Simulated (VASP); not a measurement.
# Adsorption of COS on the (0 0 1) face of PtSe2, part 6 of 6

Aim: how strongly COS binds to the (0 0 1) face of PtSe2, and how it shifts the vacuum level. The molecule starts over a hollow site, flat. The start is a cell from a database of measured crystal structures.

VASP 6.6.1, plane waves and PAW; the level of theory is named at each step.

So far. Step 4 (The free molecule): Energy at zero smearing: -19.86532 eV. Step 6 (Going on with the relaxation): The run ended after 66 ionic steps, 0.040 eV below its first step, once the forces on the free atoms met EDIFFG = -0.05.

The database entry behind the starting cell has ideal inner coordinates that were not refined, so it need not match the best structure at ambient conditions.

## (7) Potential and states with the molecule

Level of this step: PBE; plane waves and PAW (Se, Pt, O, C, S) (VASP).

A static run like the clean slab's shows how the vacuum level shifts, by charge transfer, by any dipole of the adsorbate and by the slab's own rearrangement.

INCAR

```
SYSTEM = Pt4CSe8SO
PREC = Normal
ENCUT = 400
EDIFF = 1E-06
NELM = 120
ISMEAR = 0
SIGMA = 0.05
LREAL = Auto
ALGO = Fast
GGA = PE
NBANDS = 86
LASPH = .TRUE.
LORBIT = 11
LWAVE = .FALSE.
LCHARG = .TRUE.
NCORE = 4
IDIPOL = 3
LDIPOL = .TRUE.
DIPOL = 0.5 0.5 0.487
LVHAR = .TRUE.
LVACPOTAV = .TRUE.
NEDOS = 1500
```

POSCAR

```
Pt4CSe8SO
1.0
    7.4480012092      0.0000000000      0.0000000000
   -3.7240006046      6.4501582546      0.0000000000
    0.0000000000      0.0000000000     20.5310000000
Se Pt O C S
8 4 1 1 1
Direct
    0.3333333300      0.1666666700      0.3750426200
    0.3333333300      0.6666666700      0.3750426200
    0.8333333300      0.1666666700      0.3750426200
    0.8333333300      0.6666666700      0.3750426200
    0.1665494085      0.3331032604      0.5037206741
    0.1671385830      0.8332310664      0.5036786656
    0.6675846239      0.3333614772      0.5032334059
    0.6666541247      0.8335923904      0.5036396125
    0.0000309145      0.9998521383      0.4394053504
    0.0003407308      0.5001048517      0.4392901457
    0.5000721034      0.9998409009      0.4393347997
    0.5000552687      0.5001648142      0.4393716047
    0.8154076888      0.6398099691      0.6621830288
    0.6746505912      0.4767511900      0.6761739115
    0.4876563457      0.2605089517      0.6944422823
```

KPOINTS

```
Automatic mesh
0
Gamma
3 3 1
0 0 0
```

PAW data sets: Se, Pt, O, C and S (PBE family, release 64).

Command:

```console
mpirun -np 4 vasp_std
```

Output:

```text
[... set-up lines as in an earlier step ...]
 entering main loop
       N       E                     dE             d eps       ncg     rms          rms(c)
DAV:   1     0.691343277297E+03    0.69134E+03   -0.31678E+04   868   0.752E+02
DAV:   2     0.864342370593E+01   -0.68270E+03   -0.63243E+03  1208   0.173E+02
DAV:   3    -0.797330944096E+02   -0.88377E+02   -0.86901E+02  1080   0.673E+01
DAV:   4    -0.817059735724E+02   -0.19729E+01   -0.19664E+01  1032   0.114E+01
DAV:   5    -0.817436316962E+02   -0.37658E-01   -0.37645E-01  1080   0.156E+00    0.293E+01
RMM:   6    -0.780976284855E+02    0.36460E+01   -0.18798E+01  1019   0.107E+01    0.159E+01
RMM:   7    -0.772781606249E+02    0.81947E+00   -0.31102E+00   934   0.473E+00    0.793E+00
RMM:   8    -0.770574098526E+02    0.22075E+00   -0.58022E-01  1058   0.211E+00    0.129E+00
RMM:   9    -0.770524019438E+02    0.50079E-02   -0.10346E-01  1080   0.849E-01    0.521E-01
RMM:  10    -0.770510985450E+02    0.13034E-02   -0.12395E-02  1116   0.307E-01    0.265E-01
RMM:  11    -0.770513189157E+02   -0.22037E-03   -0.36745E-03  1080   0.158E-01    0.128E-01
RMM:  12    -0.770513276253E+02   -0.87095E-05   -0.60429E-04  1100   0.672E-02    0.852E-02
RMM:  13    -0.770516629073E+02   -0.33528E-03   -0.33207E-04  1104   0.459E-02    0.358E-02
RMM:  14    -0.770517386718E+02   -0.75764E-04   -0.11308E-04  1100   0.260E-02    0.118E-02
RMM:  15    -0.770518519101E+02   -0.11324E-03   -0.37820E-05  1125   0.141E-02    0.151E-02
RMM:  16    -0.770519638013E+02   -0.11189E-03   -0.32733E-05  1088   0.105E-02    0.399E-03
RMM:  17    -0.770520245488E+02   -0.60748E-04   -0.16559E-05  1031   0.681E-03    0.609E-03
RMM:  18    -0.770520494887E+02   -0.24940E-04   -0.43697E-06   961   0.373E-03    0.252E-03
RMM:  19    -0.770520665029E+02   -0.17014E-04   -0.21158E-06   892   0.259E-03    0.114E-03
RMM:  20    -0.770520789127E+02   -0.12410E-04   -0.56526E-07   826   0.147E-03    0.106E-03
RMM:  21    -0.770520915285E+02   -0.12616E-04   -0.38852E-07   752   0.108E-03    0.107E-03
RMM:  22    -0.770520972868E+02   -0.57583E-05   -0.11303E-07   672   0.775E-04    0.478E-04
RMM:  23    -0.770521004945E+02   -0.32077E-05   -0.77092E-08   690   0.712E-04    0.353E-04
RMM:  24    -0.770521009491E+02   -0.45458E-06   -0.10475E-08   543   0.477E-04
 [... a notice as in an earlier step ...]

   1 F= -.77052101E+02 E0= -.77052101E+02  d E =-.654554E-11
```

The job ended after 33 s (4 MPI ranks of Intel Xeon 6975P-C (Granite Rapids), shared host; peak memory 0.87 GiB; 2.1 min of CPU time).

Parts of OUTCAR (step 7):

```text
   k-points           NKPTS =      5   k-points in BZ     NKDIM =      5   number of bands    NBANDS=     86

   NELECT =     104.0000    total number of electrons

 dipolmoment           0.000000      0.000000     -0.052912 electrons x Angstroem

 E-fermi :  -2.3054

 k-point     1 :       0.0000    0.0000    0.0000
  band No.  band energies     occupation
    ...
     48      -3.9250      2.00000
     49      -3.7877      2.00000
     50      -3.1440      2.00000
     51      -2.5349      2.00000
     52      -2.5312      2.00000
     53      -0.1536      0.00000
     54      -0.1504      0.00000
     55      -0.1429      0.00000
     56       0.1574      0.00000
     57       0.1594      0.00000
    ...

  Total        1.2634341      1.3314002     -0.5436517      0.0993162     -0.0518639     -0.1672362
  in kB        2.0523101      2.1627135     -0.8831025      0.1613283     -0.0842472     -0.2716569
  external PRESSURE =       1.1106404 kB  Pullay stress =       0.0000000 kB

 POSITION                                       TOTAL-FORCE (eV/Angst)
 -----------------------------------------------------------------------------------
      1.86200      1.07503      7.70000        -0.006342     -0.001623     -0.009616
     -0.00000      4.30011      7.70000         0.014946      0.004949     -0.017054
      5.58600      1.07503      7.70000         0.021231     -0.007710     -0.026611
      3.72400      4.30011      7.70000         0.000962      0.008090     -0.012748
     -0.00002      2.14857     10.34189         0.003372      0.007886     -0.012393
     -1.85810      5.37447     10.34103        -0.012025      0.010262     -0.003670
      3.73073      2.15023     10.33189        -0.019216     -0.008902      0.009363
      1.86094      5.37680     10.34022        -0.001318     -0.004987      0.004750
     -3.72322      6.44920      9.02143         0.004700      0.004150      0.020720
     -1.85985      3.22576      9.01907        -0.007729     -0.004366      0.013440
      0.00113      6.44913      9.01998        -0.013251      0.008126     -0.003070
      1.86180      3.22614      9.02074         0.011741     -0.016819      0.026618
      3.69050      4.12688     13.59528         0.007176      0.002358     -0.001107
      3.24938      3.07512     13.88253        -0.000209      0.014885      0.002921
      2.66193      1.68032     14.25759        -0.004038     -0.016299      0.008457
 -----------------------------------------------------------------------------------
    total drift:                                0.022562      0.004123      0.210128

  FREE ENERGIE OF THE ION-ELECTRON SYSTEM (eV)
  ---------------------------------------------------
  free  energy   TOTEN  =       -77.0521009491 eV

  energy  without entropy=      -77.0521009491  energy(sigma->0) =      -77.05210095

 vacuum level on the upper side and lower side of the slab         2.959         3.158

[... 5 parts as in an earlier step ...]

[... 10 further parts left out ...]
```

This step gave:

```
electronic cycles                                 : 24
Fermi energy                                      : -2.305 eV
dipole moment                                     : 0, 0, -0.05291 e·Å
vacuum levels                                     : 2.959, 3.158 eV
ionisation potentials of the upper and lower face : 5.490, 5.689 eV
electron affinities of the upper and lower face   : 3.858, 4.057 eV
```

The density of states has structure finer than the step of the table below, so its rows give means over 1 eV, whole bins alone (the curve runs from -12.0 to 9.52 eV). Peaks (eV: height): total -6.1: 42.8, -4.8: 43.1, -1.9: 41.3, 1.8: 56.4; Se s -4.8: 0.683, -4.5: 0.759, -3.5: 0.761, 1.8: 1.20; Se p -1.4: 12.1, -0.6: 12.7, -0.1: 12.7, 1.8: 17.6; Pt s -5.6: 4.34, 5.0: 2.15, 5.6: 4.94, 6.3: 3.34; Pt p -1.4: 2.46, -0.6: 2.20, -0.1: 1.70, 6.3: 1.86.

Means over bins of 0.092 eV. The density of states by energy, zero at the valence-band top; means over each step; 7 of 12 lines; values in states/eV/cell:

```
energy (eV)   total     Se s     Se p     Pt s     Pt p     Pt d      O s
         -9       0        0        0        0        0        0        0
         -8    2.00   5.5e-5   1.6e-4   2.8e-5        0   4.6e-5    0.279
         -7       0        0        0        0        0        0        0
         -6    9.29   0.0512    0.858    0.612   0.0146    0.640   0.0360
         -5    16.2    0.220     3.70    0.560    0.255     7.59   3.8e-4
         -4    11.8    0.226     2.63    0.362    0.361     5.14   1.4e-4
         -3    8.30    0.112     1.22    0.100    0.164     5.18   6.7e-6
         -2    17.0    0.193     1.93    0.584    0.363     7.72   7.0e-5
         -1    13.4    0.109     4.59   0.0458    0.907     4.22   3.4e-4
          0    6.09  0.00598     2.98  0.00100    0.342    0.892   5.5e-4
          1  0.0232   1.0e-3  0.00630        0   5.3e-4  0.00765   2.1e-6
          2    12.4    0.315     3.97   0.0189   0.0688     4.11   8.4e-4
          3    5.09  0.00106     1.62   6.1e-4  0.00757     1.11   4.3e-5
          4    2.82   0.0143  0.00877   0.0107   6.1e-4  0.00409  0.00273
          5    5.86    0.141    0.360    0.697    0.116    0.102   0.0289
          6    13.3    0.269    0.975     1.24    0.410    0.184   0.0219
          7    12.7    0.288    0.536    0.242    0.394    0.145   0.0120
          8    15.6    0.201    0.643   0.0713    0.874    0.226   0.0105
          9   0.466  0.00828   0.0203  0.00226   0.0234  0.00639   1.6e-4
```

Zero at the Fermi level. Table of planar average of the electrostatic potential by height:

| height (Å) | planar average of the electrostatic potential (eV) |
| --- | --- |
| 0.0 | 5.46 |
| 0.5 | 5.47 |
| 1.0 | 5.47 |
| 1.5 | 5.47 |
| 2.0 | 5.47 |
| 2.5 | 5.47 |
| 3.0 | 5.47 |
| 3.5 | 5.46 |
| 4.0 | 5.46 |
| 4.5 | 5.46 |
| 5.0 | 5.45 |
| 5.5 | 5.39 |
| 6.0 | 5.16 |
| 6.5 | 4.17 |
| 7.0 | -0.380 |
| 7.5 | -6.63 |
| 8.0 | -7.92 |
| 8.5 | -8.72 |
| 9.0 | -11.1 |
| 9.5 | -8.92 |
| 10.0 | -8.02 |
| 10.5 | -6.77 |
| 11.0 | -1.08 |
| 11.5 | 4.02 |
| 12.0 | 5.10 |
| 12.5 | 5.25 |
| 13.0 | 4.67 |
| 13.5 | 2.01 |
| 14.0 | 0.0382 |
| 14.5 | 1.60 |
| 15.0 | 4.26 |
| 15.5 | 5.06 |
| 16.0 | 5.22 |
| 16.5 | 5.26 |
| 17.0 | 5.26 |
| 17.5 | 5.27 |
| 18.0 | 5.27 |
| 18.5 | 5.27 |
| 19.0 | 5.27 |
| 19.5 | 5.27 |
| 20.0 | 5.29 |

Density of states in the PAW spheres, an atom over height of the layer and energy from the Fermi level.

Values in states/eV, 22 rows by 6 columns, each cell a mean:
```
0.00 0.00 0.00 0.00 0.00 0.00
0.03 0.01 0.03 0.00 0.00 0.00
0.83 0.67 0.83 0.00 0.00 0.01
0.58 1.19 0.58 0.00 0.00 0.02
0.48 1.03 0.48 0.00 0.00 0.01
0.46 1.01 0.46 0.01 0.00 0.04
0.24 0.65 0.23 0.92 0.08 2.07
0.43 3.84 0.43 0.73 0.07 1.62
0.07 1.38 0.07 0.01 0.00 0.01
0.08 1.37 0.08 0.00 0.00 0.00
0.36 2.07 0.36 0.00 0.00 0.00
0.56 2.30 0.56 0.01 0.00 0.00
0.27 1.06 0.27 0.00 0.00 0.00
0.41 1.50 0.42 0.01 0.00 0.00
0.74 3.34 0.74 0.02 0.01 0.00
0.29 1.01 0.29 0.01 0.01 0.00
0.23 0.63 0.23 0.11 0.06 0.01
0.06 0.16 0.06 4.86 2.88 2.18
0.00 0.00 0.00 0.01 0.01 0.01
0.00 0.00 0.00 0.00 0.00 0.00
0.00 0.00 0.00 0.00 0.00 0.00
0.00 0.00 0.00 0.03 0.01 0.01
```
Columns: height of the layer (Å) from 7.7 to 14.3 (not evenly spaced); rows upwards: energy from the Fermi level (eV) from -7.9 to 0.5.

Valence density in the ca plane at fractional y = 0.477, with atoms of Pt and C within 0.2 Å of it. It is the smooth field of the valence electrons, not physical close to the nuclei.

Values in e/Å³, 11 rows by 16 columns, each cell a mean:
```
0.0 0.0 0.0 0.0 0.0 0.0 0.0 0.3 2.0 1.3 0.1 0.0 0.0 0.0 0.0 0.0
0.0 0.0 0.0 0.0 0.0 0.0 0.0 0.2 0.6 0.5 0.2 0.0 0.0 0.1 0.0 0.0
0.0 0.0 0.0 0.0 0.0 0.0 0.1 0.2 0.2 0.4 0.4 0.1 0.1 0.8 0.2 0.0
0.0 0.0 0.0 0.0 0.0 0.0 0.1 0.2 0.3 0.4 0.3 0.1 0.2 1.4 0.5 0.0
0.0 0.0 0.0 0.0 0.0 0.0 0.0 0.2 1.3 0.9 0.1 0.0 0.1 0.6 0.3 0.0
0.0 0.0 0.0 0.0 0.0 0.0 0.0 0.3 2.4 1.6 0.1 0.0 0.0 0.1 0.1 0.0
0.0 0.0 0.0 0.0 0.0 0.0 0.0 0.2 1.3 0.8 0.2 0.0 0.0 0.0 0.0 0.0
0.0 0.0 0.0 0.0 0.0 0.0 0.1 0.2 0.3 0.4 0.3 0.1 0.0 0.0 0.0 0.0
0.0 0.0 0.0 0.0 0.0 0.0 0.1 0.2 0.2 0.4 0.4 0.1 0.0 0.0 0.0 0.0
0.0 0.0 0.0 0.0 0.0 0.0 0.0 0.2 0.6 0.5 0.2 0.0 0.0 0.0 0.0 0.0
0.0 0.0 0.0 0.0 0.0 0.0 0.0 0.3 2.1 1.3 0.1 0.0 0.0 0.0 0.0 0.0
```
Columns run along c (16.0 Å, from fractional 0.02 to 0.80 of the cell), rows up along a (7.4 Å). Atoms in or near the plane, at fractional coordinates: Pt at (0.44, 0.00), Pt at (0.44, 0.50), C at (0.68, 0.67).

Electrostatic potential energy in the ca plane at fractional y = 0.477, with atoms of Pt and C within 0.2 Å of it. With pseudopotentials it is smooth inside the atoms' cores, unlike the true potential.

Values in eV, 11 rows by 16 columns, each cell a mean:
```
  3   3   3   3   3   3   3  -3 -40 -29   1   3   3   3   3   3
  3   3   3   3   3   3   2   0 -12  -8  -1   2   2   1   2   3
  3   3   3   3   3   3   1  -2   0  -5  -8   2   0 -19  -4   3
  3   3   3   3   3   3   2  -1  -2  -4  -4   2  -2 -35 -13   2
  3   3   3   3   3   3   2  -1 -30 -20   0   2   1 -14  -2   3
  3   3   3   3   3   3   3  -4 -42 -32   1   3   2   1   2   3
  3   3   3   3   3   3   2  -1 -29 -19   0   3   3   3   3   3
  3   3   3   3   3   3   2  -1  -2  -4  -4   2   3   3   3   3
  3   3   3   3   3   3   1  -2   0  -5  -8   2   3   3   3   3
  3   3   3   3   3   3   2   0 -13  -9  -1   2   3   3   3   3
  3   3   3   3   3   3   3  -3 -40 -29   1   3   3   3   3   3
```
Columns run along c (16.0 Å, from fractional 0.02 to 0.80 of the cell; values clipped at the 3rd and 97th percentile), rows up along a (7.4 Å). Atoms in or near the plane, at fractional coordinates: Pt at (0.44, 0.00), Pt at (0.44, 0.50), C at (0.68, 0.67).

The map of layer states is cut here 0.5 eV above the Fermi level, so it leaves out the states above that.

At the end the adsorbate's closest contact with the slab is C-Se at 3.70 Å, 1.04 Å to the side of the slab's atom, and its lowest atom lies 3.25 Å above the highest atom of the slab.

The vacuum level lies 5.49 eV above the highest filled level at the upper face; the two faces differ by 0.20 eV, the step that the slab's dipole of -0.053 e·Å makes.

VASP counts the dipole in electrons times Å, so a positive number points the physical dipole along −c.

The program found no field-free point at its default tolerance, but its printed level agrees with the flat part of the planar average.

## (8) Putting the energies together

This step: slab, PBE; plane waves and PAW (VASP 6.6.1).

Derived from the runs above.

Numbers from this step:

| Quantity | Value |
| --- | --- |
| adsorption energy | -0.01471 eV |
| highest filled level below the vacuum, with the molecule | 5.490 eV |
| shortest molecule-surface distance | 3.701 Å |
| nearest pair | C-Se |
| change of that level's depth | -0.2002 eV |
| ionisation potential at the upper face | 5.690 eV |

Adsorption energy = -77.052 eV (slab with the molecule) less -57.172 eV (clean slab) less -19.865 eV (free molecule), all at zero smearing; the cell's area is 48.0 Å².

## (9) Outcome

| Quantity | Value |
| --- | --- |
| adsorption energy | -0.0147 eV |
| shortest molecule-surface distance | 3.70 Å |
| nearest pair | C-Se |
| highest filled level below the vacuum, with the molecule | 5.49 eV |
| change of that level's depth | -0.200 eV |

COS binds by 0.01 eV, with C-Se at 3.70 Å as the closest contact, and the energy to take an electron out through the upper face falls by 0.20 eV. At the end the adsorbate's closest contact with the slab is C-Se at 3.70 Å, 1.04 Å to the side of the slab's atom, and its lowest atom lies 3.25 Å above the highest atom of the slab. The most stretched bond, C-O, goes from 1.18 Å in the free molecule to 1.18 Å, so the molecule stays whole. The closest contact is 1.89 times the sum of the covalent radii, too long for a chemical bond. All runs with the molecule are without spin. The energy includes any attraction or repulsion between the molecule and its images. The functional lacks long-range dispersion, so weak binding is likely underestimated. The energy holds no zero-point or thermal part and belongs to this coverage, this thin slab and the geometry reached, which no test shows to be a minimum. Semilocal band edges put the ionisation potential too low and the gap too small. Spin-orbit coupling is left out, which matters for the heavy elements here. The cell in the plane was kept as given and was not relaxed here. The slab has a gap, so the level below the vacuum is counted from the highest filled level. The slab is a single thin layer, with no crystal below it.

[Lines on the potential files, build, host, timing and source positions are cut from VASP's logs without a mark.]

[Logs are printed without paths, hosts, clocks, repeated set-up lines and the standing remarks that a program may print on its own settings, such as how far it seeks lower states.]

[Hosts, paths, dates, database ids (printed as entryN), source tags and the programs' standing remarks are cut or masked in the printed files.]

[Runs that stopped without an error message from VASP are left out.]

[In band tables of VASP the shares of atoms and orbitals are scaled to a sum of 1 inside the atoms' spheres.]
